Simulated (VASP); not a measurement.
# ZrNbN2 (P1) in VASP: a series of runs

ZrNbN2 is run at these levels: r2SCAN; tasks: single point.

Program: VASP 6.6.1. These are calculated values, not measurements. Logs are shortened: lines on timing, memory, paths and dates and some standing lists are left out, and cuts for length are marked.

**1. The cell of the first run**

The typed cell holds 4 atoms: a = 5.497 Å, b = 5.497 Å, c = 5.497 Å, α = 34.10°, β = 34.10°, γ = 34.10°.

**2. Single point, r2SCAN**

Input file POSCAR:

```
ZrNbN2
1.0
    1.6116010600      0.9304583000      5.1727025500
   -1.6116010600      0.9304583000      5.1727025500
    0.0000000000     -1.8609166100      5.1727025500
Zr Nb N
1 1 2
Direct
    0.5220346798      0.4840928073      0.4985561868
    0.0324472023     -0.0197701920     -0.0047562692
    0.7795175789      0.7289410240      0.7442951929
    0.2769852249      0.2314921827      0.2482963592
```

Input file INCAR.step1:

```
SYSTEM = ZrNbN2
  ALGO = Normal
  EDIFF = 1E-4
  ENCUT = 520
  GGA = PE
  ISMEAR = 1
  LASPH = .True.
  LCHARG = .False.
  LREAL = .False.
  LWAVE = .True.
  NBANDS = 26
  NELM = 80
  PREC = Accurate
  SIGMA = 0.1
```

Input file INCAR.step2:

```
SYSTEM = ZrNbN2
  ALGO = Normal
  EDIFF = 1E-7
  ENCUT = 520
  ISIF = 2
  ISMEAR = 1
  ISTART = 1
  LASPH = .True.
  LCHARG = .True.
  LELF = .True.
  LMIXTAU = .True.
  LREAL = .False.
  LVHAR = .True.
  LWAVE = .False.
  METAGGA = R2SCAN
  NBANDS = 26
  NELM = 80
  PREC = Accurate
  SIGMA = 0.1
```

Input file KPOINTS:

```
k-points
0
Gamma
  7 7 7
  0 0 0
```

Potentials or basis: VASP PAW PBE potentials, release 64 (Zr_sv, Nb_sv, N).

Command:

```bash
$ cat potpaw_PBE.64/Zr_sv/POTCAR potpaw_PBE.64/Nb_sv/POTCAR potpaw_PBE.64/N/POTCAR > POTCAR
$ cp INCAR.step1 INCAR
$ mpirun -np 1 vasp_std > vasp.out
$ cp INCAR.step2 INCAR
$ mpirun -np 1 vasp_std > vasp.out
```

OUTCAR:

```text
SYSTEM = ZrNbN2
   EDIFF = 1E-7
   ENCUT = 520
   ISIF = 2
   ISMEAR = 1
   ISTART = 1
   LASPH = .True.
   LREAL = .False.
   METAGGA = R2SCAN
   NELM = 80
   PREC = Accurate

 ion  position               nearest neighbor table
   1  0.522  0.484  0.499-   3 2.25   4 2.26   4 2.27   3 2.28   4 2.28   3 2.28   2 3.16   2 3.17
                             2 3.18   2 3.19   2 3.21   2 3.21
   2  0.032  0.980  0.995-   3 2.25   3 2.25   3 2.25   4 2.26   4 2.27   4 2.28   1 3.16   1 3.17
                             1 3.18   1 3.19   1 3.21   1 3.21
   3  0.780  0.729  0.744-   2 2.25   2 2.25   2 2.25   1 2.25   1 2.28   1 2.28
   4  0.277  0.231  0.248-   2 2.26   1 2.26   2 2.27   1 2.27   2 2.28   1 2.28

  LATTYP: Found a trigonal (rhomboedric) cell.
 ALAT       =     5.4972595259
 COS(alpha) =     0.8281092124

  Lattice vectors:

 A1 = (   1.6116010600,   0.9304583000,   5.1727025500)
 A2 = (  -1.6116010600,   0.9304583000,   5.1727025500)
 A3 = (   0.0000000000,  -1.8609166100,   5.1727025500)

Analysis of symmetry for initial positions (statically):
=====================================================================
 Subroutine PRICEL returns:
 Original cell was already a primitive cell.

 Routine SETGRP: Setting up the symmetry group for a
 trigonal (rhombohedral) supercell.

 Subroutine GETGRP returns: Found  1 space group operations
 (whereof  1 operations were pure point group operations)
 out of a pool of 12 trial point group operations.

The static configuration has the point symmetry C_1 .

Analysis of symmetry for dynamics (positions and initial velocities):
=====================================================================
 Subroutine PRICEL returns:
 Original cell was already a primitive cell.

 Routine SETGRP: Setting up the symmetry group for a
 trigonal (rhombohedral) supercell.

 Subroutine GETGRP returns: Found  1 space group operations
 (whereof  1 operations were pure point group operations)
 out of a pool of 12 trial point group operations.

The dynamic configuration has the point symmetry C_1 .

 Subroutine INISYM returns: Found  1 space group operations
 (whereof  1 operations are pure point group operations),
 and found     1 'primitive' translations

----------------------------------------------------------------------------------------

                                     Primitive cell

  volume of cell :      46.5397

  direct lattice vectors                    reciprocal lattice vectors
     1.611601060  0.930458300  5.172702550     0.310250478  0.179123198  0.064440847
    -1.611601060  0.930458300  5.172702550    -0.310250478  0.179123198  0.064440847
     0.000000000 -1.860916610  5.172702550     0.000000000 -0.358246396  0.064440847

  length of vectors
     5.497259526  5.497259526  5.497259526     0.363996019  0.363996019  0.363996020

  position of ions in fractional coordinates (direct lattice)
     0.522034680  0.484092807  0.498556187
     0.032447202  0.980229808  0.995243731
     0.779517579  0.728941024  0.744295193
     0.276985225  0.231492183  0.248296359

  ion indices of the primitive-cell ions
   primitive index   ion index
                 1           1
                 2           2
                 3           3
                 4           4

----------------------------------------------------------------------------------------

 KPOINTS: k-points

Automatic generation of k-mesh.
 Grid dimensions read from file:
 generate k-points for:    7    7    7

 Generating k-lattice:

  Cartesian coordinates                     Fractional coordinates (reciprocal lattice)
     0.044321497  0.025589028  0.009205835     0.142857143 -0.000000000 -0.000000000
    -0.044321497  0.025589028  0.009205835    -0.000000000  0.142857143 -0.000000000
     0.000000000 -0.051178057  0.009205835    -0.000000000 -0.000000000  0.142857143

  Length of vectors
     0.051999431  0.051999431  0.051999431

  Shift w.r.t. Gamma in fractional coordinates (k-lattice)
     0.000000000  0.000000000  0.000000000

 Subroutine IBZKPT returns following result:
 ===========================================

 Found    172 irreducible k-points:

 Following reciprocal coordinates:
            Coordinates               Weight
  0.000000  0.000000  0.000000      1.000000
  0.142857  0.000000  0.000000      2.000000
  0.000000  0.142857  0.000000      2.000000
 -0.000000 -0.000000  0.142857      2.000000
  0.285714  0.000000  0.000000      2.000000
  0.000000  0.285714  0.000000      2.000000
[... 16 lines left out ...]
 -0.142857 -0.428571  0.000000      2.000000
  0.142857  0.000000  0.428571      2.000000
 [... further k-points ...]
   k-points           NKPTS =    172   k-points in BZ     NKDIM =    172   number of bands    NBANDS=     26
   number of dos      NEDOS =    301   number of ions     NIONS =      4
   total plane-waves  NPLWV =  74088
   dimension x,y,z NGX =    42 NGY =   42 NGZ =   42
   dimension x,y,z NGXF=    84 NGYF=   84 NGZF=   84
   ions per type =               1   1   2
   NGX,Y,Z   is equivalent  to a cutoff of  12.70, 12.70, 12.70 a.u.
   NGXF,Y,Z  is equivalent  to a cutoff of  25.40, 25.40, 25.40 a.u.
 SYSTEM =  ZrNbN2
   PREC   = accura    normal or accurate (medium, high low for compatibility)
   ISTART =      1    job   : 0-new  1-cont  2-samecut
   ICHARG =      0    charge: 1-file 2-atom 10-const
   ISPIN  =      1    spin polarized calculation?
   LNONCOLLINEAR =      F non collinear calculations
   LSORBIT =      F    spin-orbit coupling
   LASPH  =      T    aspherical Exc in radial PAW
   ENCUT  =  520.0 eV  38.22 Ry    6.18 a.u.  10.22 10.22 10.22*2*pi/ulx,y,z
   NELM   =     80;   NELMIN=  2; NELMDL=  0     # of ELM steps
   EDIFF  = 0.1E-06   stopping-criterion for ELM
   LREAL  =      F    real-space projection
   EDIFFG = 0.1E-05   stopping-criterion for IOM
   NSW    =      0    number of steps for IOM
   IBRION =     -1    ionic relax: 0-MD 1-quasi-New 2-CG
   NFREE  =      0    steps in history (QN), initial steepest desc. (CG)
   ISIF   =      2    stress and relaxation
   ISYM   =      2    0-nonsym 1-usesym 2-fastsym
   POTIM  = 0.5000    time-step for ionic-motion
   TEBEG  =    0.0;   TEEND  =   0.0 temperature during run
   PSTRESS=    0.0 pullay stress
   NELECT =      35.0000    total number of electrons
   NUPDOWN=      -1.0000    fix difference up-down
   EMIN   =  10.00;   EMAX   =-10.00  energy-range for DOS
   EFERMI =   0.00;   METHOD = LEGACY
   ISMEAR =     1;   SIGMA  =   0.10  broadening in eV -4-tet -1-fermi 0-gaus
   EFERMI_NEDOS =   21; number of points for ismear=-14 and -15
   IALGO  =     38    algorithm
   IMIX   =      4    mixing-type and parameters
     AMIX     =   0.40;   BMIX     =  1.00
     AMIX_MAG =   1.60;   BMIX_MAG =  1.00
  volume/ion in A,a.u.               =      11.63        78.52
  Fermi-wavevector in a.u.,A,eV,Ry     =   1.488755  2.813338 30.155819  2.216390
  Thomas-Fermi vector in A             =   2.601749
   LORBIT       =      0    0 simple, 1 ext, 2 COOP (PROOUT), +10 PAW based schemes
   METAGGA = R2SCAN    functional components
   LHFCALC =     F    Hartree Fock is set to
   AEXX    =    0.0000 exact exchange contribution
   IVDW    =     0    specifies the selected vdW correction
   LEPSILON=     F    determine dielectric tensor
   LRPA    =     F    only Hartree local field effects (RPA)
 non-spin polarized calculation
 Methfessel and Paxton  Order N= 1 SIGMA  =   0.10
  energy-cutoff  :      520.00
  volume of cell :       46.54
 maximum number of plane-waves:      1268
 NGX is ok and might be reduce to    42
   NGX = 21   NGY = 21   NGZ = 21

 number of electron      35.0000000 magnetization

 Free energy of the ion-electron system (eV)
  ---------------------------------------------------
  ext. energy  EPLUGINS =         0.00000000
  ---------------------------------------------------
  free energy    TOTEN  =       -72.12266377 eV

  energy without entropy =      -72.12030308  energy(sigma->0) =      -72.12187687

 E-fermi :  12.6088     XC(G=0): -13.6274

 val. band max:       12.5965793394   @ k =  -0.1429  -0.2857   0.4286
 cond. band min:      12.6110293939   @ k =  -0.2857   0.1429   0.1429
 fundamental gap:      0.0144500545
 Fermi energy:        12.6088312013

 k-point     1 :       0.0000    0.0000    0.0000
  band No.  band energies     occupation
      1     -45.4214      2.00000
      2     -38.9396      2.00000
      3     -20.9398      2.00000
      4     -20.5545      2.00000
      5     -20.5517      2.00000
      6     -16.4994      2.00000
[... 18 lines left out ...]
     25      15.9036      0.00000
     26      17.5457      0.00000

 k-point     2 :       0.1429    0.0000    0.0000
  band No.  band energies     occupation
      1     -45.4103      2.00000
      2     -38.9204      2.00000
      3     -20.9071      2.00000
      4     -20.6615      2.00000
      5     -20.5778      2.00000
      6     -16.4712      2.00000
[... 18 lines left out ...]
     25      17.0987      0.00000
     26      18.3168      0.00000

 k-point     3 :       0.0000    0.1429    0.0000
  band No.  band energies     occupation
      1     -45.4103      2.00000
      2     -38.9204      2.00000
      3     -20.9069      2.00000
      4     -20.6635      2.00000
      5     -20.5760      2.00000
      6     -16.4715      2.00000
[... 18 lines left out ...]
     25      17.1130      0.00000
     26      18.3000      0.00000

 k-point     4 :      -0.0000   -0.0000    0.1429
  band No.  band energies     occupation
      1     -45.4103      2.00000
      2     -38.9204      2.00000
      3     -20.9069      2.00000
      4     -20.6641      2.00000
      5     -20.5755      2.00000
      6     -16.4716      2.00000
[... 18 lines left out ...]
     25      17.1171      0.00000
     26      18.2965      0.00000
[... 496 lines left out ...]
      1     -45.3695      2.00000
      2     -38.8494      2.00000
      3     -21.0044      2.00000
      4     -20.7883      2.00000
      5     -20.7105      2.00000
      6     -16.6991      2.00000
[... 18 lines left out ...]
     25      18.1914      0.00000
     26      18.9453      0.00000

 k-point    23 :      -0.1429   -0.4286    0.0000
  band No.  band energies     occupation
      1     -45.3695      2.00000
      2     -38.8495      2.00000
      3     -21.0065      2.00000
      4     -20.7876      2.00000
      5     -20.7093      2.00000
      6     -16.6967      2.00000
[... 18 lines left out ...]
     25      18.2081      0.00000
     26      18.9209      0.00000

 k-point    24 :       0.1429    0.0000    0.4286
  band No.  band energies     occupation
      1     -45.3695      2.00000
      2     -38.8495      2.00000
      3     -21.0069      2.00000
      4     -20.7877      2.00000
      5     -20.7089      2.00000
      6     -16.6963      2.00000
[... 18 lines left out ...]
     25      18.2062      0.00000
     26      18.9260      0.00000

 [... further k-points ...]

------------------------ aborting loop because EDIFF is reached ----------------------------------------

  FORCE on cell =-STRESS in cart. coord.  units (eV):
  Direction    XX          YY          ZZ          XY          YZ          ZX
  --------------------------------------------------------------------------------------
  -------------------------------------------------------------------------------------
  Total       -2.0242374     -2.0515799     -1.5559425      0.0175189      0.0132390      0.0181232
  in kB      -69.6865268    -70.6278199    -53.5649762      0.6031059      0.4557660      0.6239105
  external PRESSURE =     -64.6264410 kB  Pullay stress =       0.0000000 kB

 VOLUME and BASIS-vectors are now :
 -----------------------------------------------------------------------------
  energy-cutoff  :      520.00
  volume of cell :       46.54
      direct lattice vectors                 reciprocal lattice vectors
     1.611601060  0.930458300  5.172702550     0.310250478  0.179123198  0.064440847
    -1.611601060  0.930458300  5.172702550    -0.310250478  0.179123198  0.064440847
     0.000000000 -1.860916610  5.172702550     0.000000000 -0.358246396  0.064440847

 POSITION                                       TOTAL-FORCE (eV/Angst)
 -----------------------------------------------------------------------------------
      0.06115      0.00839      7.78328         0.106692      0.036297     -0.019869
     -1.52745     -0.90981     10.38638        -0.017798     -0.031558     -0.113381
      0.08151      0.01849     11.65283        -0.099182     -0.051414      0.099628
      0.07332      0.01106      3.91457         0.010288      0.046675      0.033622
 -----------------------------------------------------------------------------------
    total drift:                               -0.000011      0.000001      0.000045

  FREE ENERGIE OF THE ION-ELECTRON SYSTEM (eV)
  ---------------------------------------------------
  free  energy   TOTEN  =       -72.1226637682 eV

  energy  without entropy=      -72.1203030823  energy(sigma->0) =      -72.12187687
```

Wall time 18 min (1 thread of AMD EPYC 9R45 (Zen 5), shared host); peak memory 0.39 GiB.

What came out:

```yaml
Free_energy: -72.1227 eV
Pressure: -6.5 GPa
Largest_force: 0.150 eV/Å
Band_gap_on_the_k_mesh: zero (an odd number of electrons rules out a gap without spin polarisation)
```

Forces in eV/Å, atoms in the order of the input:
```
Zr   0.107  0.036 -0.020
Nb  -0.018 -0.032 -0.113
N   -0.099 -0.051  0.100
N    0.010  0.047  0.034
```

Levels at points of the mesh, in eV from the Fermi level:
```
           k point  band 13  band 14  band 15  band 16  band 17  band 18  band 19  band 20  band 21  band 22
(0.00, 0.00, 0.00)    -6.61    -3.20    -3.20    -3.11    -1.27    -1.27    -1.00     0.82     0.83     2.55
```

Caveat: the cell stands under tension; the PAW data sets were made with another functional, which shifts forces and pressure a little; an odd number of electrons without spin polarisation forces a metal; a magnetic or distorted state may lie lower.

**3. Single point, r2SCAN**

Input file POSCAR:

```
ZrNbN2
1.0
    1.6116010600      0.9304583000      5.1727025500
   -1.6116010600      0.9304583000      5.1727025500
    0.0000000000     -1.8609166100      5.1727025500
Zr Nb N
1 1 2
Direct
    0.5234377979      0.4832987069      0.4974910688
    0.0306936884     -0.0188738832     -0.0048047847
    0.7796163893      0.7291275088      0.7450308508
    0.2772367714      0.2312037247      0.2486743424
```

Input file INCAR.step1:

```
ALGO = Normal ; EDIFF = 1E-4
ENCUT = 520 ; GGA = PE
ISMEAR = 1 ; LASPH = True
LCHARG = False ; LREAL = False
LWAVE = True ; NBANDS = 26
NELM = 80 ; PREC = Accurate
SIGMA = 0.1
```

Input file INCAR.step2:

```
ALGO = Normal ; EDIFF = 1E-6
ENCUT = 520 ; ISIF = 2
ISMEAR = 1 ; ISTART = 1
LASPH = True ; LCHARG = True
LELF = True ; LMIXTAU = True
LREAL = False ; LVHAR = True
LWAVE = False ; METAGGA = R2SCAN
NBANDS = 26 ; NELM = 80
PREC = Accurate ; SIGMA = 0.1
```

Input file KPOINTS:

```
k-points
0
Gamma
  7 7 7
```

Potentials or basis: VASP PAW PBE potentials, release 64 (Zr_sv, Nb_sv, N).

Command:

```bash
$ cat potpaw_PBE.64/Zr_sv/POTCAR potpaw_PBE.64/Nb_sv/POTCAR potpaw_PBE.64/N/POTCAR > POTCAR
$ cp INCAR.step1 INCAR
$ mpirun -np 1 vasp_std > vasp.out
$ cp INCAR.step2 INCAR
$ mpirun -np 1 vasp_std > vasp.out
```

It took 19 min on 1 thread of AMD EPYC 9R45 (Zen 5), shared host; peak memory 0.39 GiB.

Results (log left out):

```yaml
Free_energy: -72.1238 eV
Pressure: -6.5 GPa
Largest_force: 0.107 eV/Å
Band_gap_on_the_k_mesh: zero (an odd number of electrons rules out a gap without spin polarisation)
```

Forces in eV/Å, atoms in the order of the input:
```
Zr   0.093  0.011  0.035
Nb   0.011 -0.041 -0.047
N   -0.101 -0.032  0.020
N   -0.003  0.062 -0.008
```

Stress tensor (GPa, compression positive):
```
-6.97  0.05  0.04
 0.05 -7.05  0.04
 0.04  0.04 -5.38
```

Levels at points of the mesh, in eV from the Fermi level:
```tsv
k point	band 15	band 16	band 17	band 18	band 19	band 20
(0.00, 0.00, 0.00)	-3.20	-3.11	-1.27	-1.27	-1.00	0.82
```

Caveat: the cell stands under tension; the PAW data sets were made with another functional, which shifts forces and pressure a little; an odd number of electrons without spin polarisation forces a metal; a magnetic or distorted state may lie lower.

**4. Single point, r2SCAN**

Input file POSCAR:

```
ZrNbN2
1.0
    1.6116010600      0.9304583000      5.1727025500
   -1.6116010600      0.9304583000      5.1727025500
    0.0000000000     -1.8609166100      5.1727025500
Zr Nb N
1 1 2
Direct
    0.5245438988      0.4826259784      0.4970039641
    0.0298847657     -0.0188696887     -0.0046471978
    0.7789986713      0.7297621523      0.7456665850
    0.2775572201      0.2312377742      0.2483680284
```

Input file INCAR.step1:

```
SYSTEM = ZrNbN2
PREC     = Accurate       ! precision mode
ENCUT    = 520            ! plane-wave cutoff, eV
ISMEAR   = 1              ! smearing method
SIGMA    = 0.1            ! smearing width, eV
LREAL    = .False.        ! projectors in reciprocal space
LASPH    = .True.         ! aspherical terms in the spheres
NELM     = 100            ! most SCF steps
NBANDS   = 26             ! bands
GGA      = PE             ! functional
ALGO     = Normal         ! electronic algorithm
EDIFF    = 1E-4           ! SCF threshold, eV
LWAVE    = .True.         ! write WAVECAR
LCHARG   = .False.        ! write CHGCAR
```

Input file INCAR.step2:

```
SYSTEM = ZrNbN2
PREC     = Accurate       ! precision mode
ENCUT    = 520            ! plane-wave cutoff, eV
EDIFF    = 1E-6           ! SCF threshold, eV
ISMEAR   = 1              ! smearing method
SIGMA    = 0.1            ! smearing width, eV
LREAL    = .False.        ! projectors in reciprocal space
LASPH    = .True.         ! aspherical terms in the spheres
NELM     = 100            ! most SCF steps
ALGO     = Normal         ! electronic algorithm
ISIF     = 2              ! what is computed and relaxed
LWAVE    = .False.        ! write WAVECAR
LCHARG   = .False.        ! write CHGCAR
METAGGA  = R2SCAN         ! meta-GGA
LMIXTAU  = .True.       
NBANDS   = 26             ! bands
ISTART   = 1
```

Input file KPOINTS:

```
regular mesh
0
Gamma
  7 7 7
  0 0 0
```

Command:

```bash
$ cat potpaw_PBE.64/Zr_sv/POTCAR potpaw_PBE.64/Nb_sv/POTCAR potpaw_PBE.64/N/POTCAR > POTCAR
$ cp INCAR.step1 INCAR
$ mpirun -np 1 vasp_std > vasp.out
$ cp INCAR.step2 INCAR
$ mpirun -np 1 vasp_std > vasp.out
```

Wall time 21 min (1 thread of AMD EPYC 9R45 (Zen 5), shared host); peak memory 0.39 GiB.

Results (log left out):

```
Free energy            : -72.1244 eV
Pressure               : -6.5 GPa
Largest force          : 0.088 eV/Å
Band gap on the k mesh : zero (an odd number of electrons rules out a gap without spin polarisation)
```

Forces in eV/Å, atoms in the order of the input:
```
Zr   0.066  0.002  0.057
Nb   0.007 -0.037 -0.007
N   -0.069 -0.015 -0.028
N   -0.005  0.051 -0.022
```

Stress tensor (GPa, compression positive):
```
-6.97  0.03  0.03
 0.03 -7.03  0.02
 0.03  0.02 -5.40
```

Levels at points of the mesh, in eV from the Fermi level:
```csv
k point,band 13,band 14,band 15,band 16,band 17,band 18,band 19,band 20,band 21,band 22
"(0.00, 0.00, 0.00)",-6.60,-3.20,-3.20,-3.11,-1.27,-1.27,-1.00,0.82,0.82,2.55
```

Caveat: the cell stands under tension; the PAW data sets were made with another functional, which shifts forces and pressure a little; an odd number of electrons without spin polarisation forces a metal; a magnetic or distorted state may lie lower.

**5. Overview**

```csv
cell,gap on the mesh (eV),pressure (GPa),largest force (eV/Å)
"as given, atomic positions A",none,-6.5,0.15
"as given, atomic positions B",none,-6.5,0.11
"as given, atomic positions C",none,-6.5,0.09
```

Alike in all rows: task single point; level r2SCAN; potentials or basis VASP PAW PBE potentials, release 64 (Zr_sv, Nb_sv, N); no spin polarisation; k mesh 7 × 7 × 7; cutoff (eV) 520; smearing methfessel-paxton 0.1 eV.

Caveats: the cell stands under tension; the PAW data sets were made with another functional, which shifts forces and pressure a little; an odd number of electrons without spin polarisation forces a metal; a magnetic or distorted state may lie lower.

Total energies depend on the potentials used, so only differences within one code and one set of settings carry meaning.
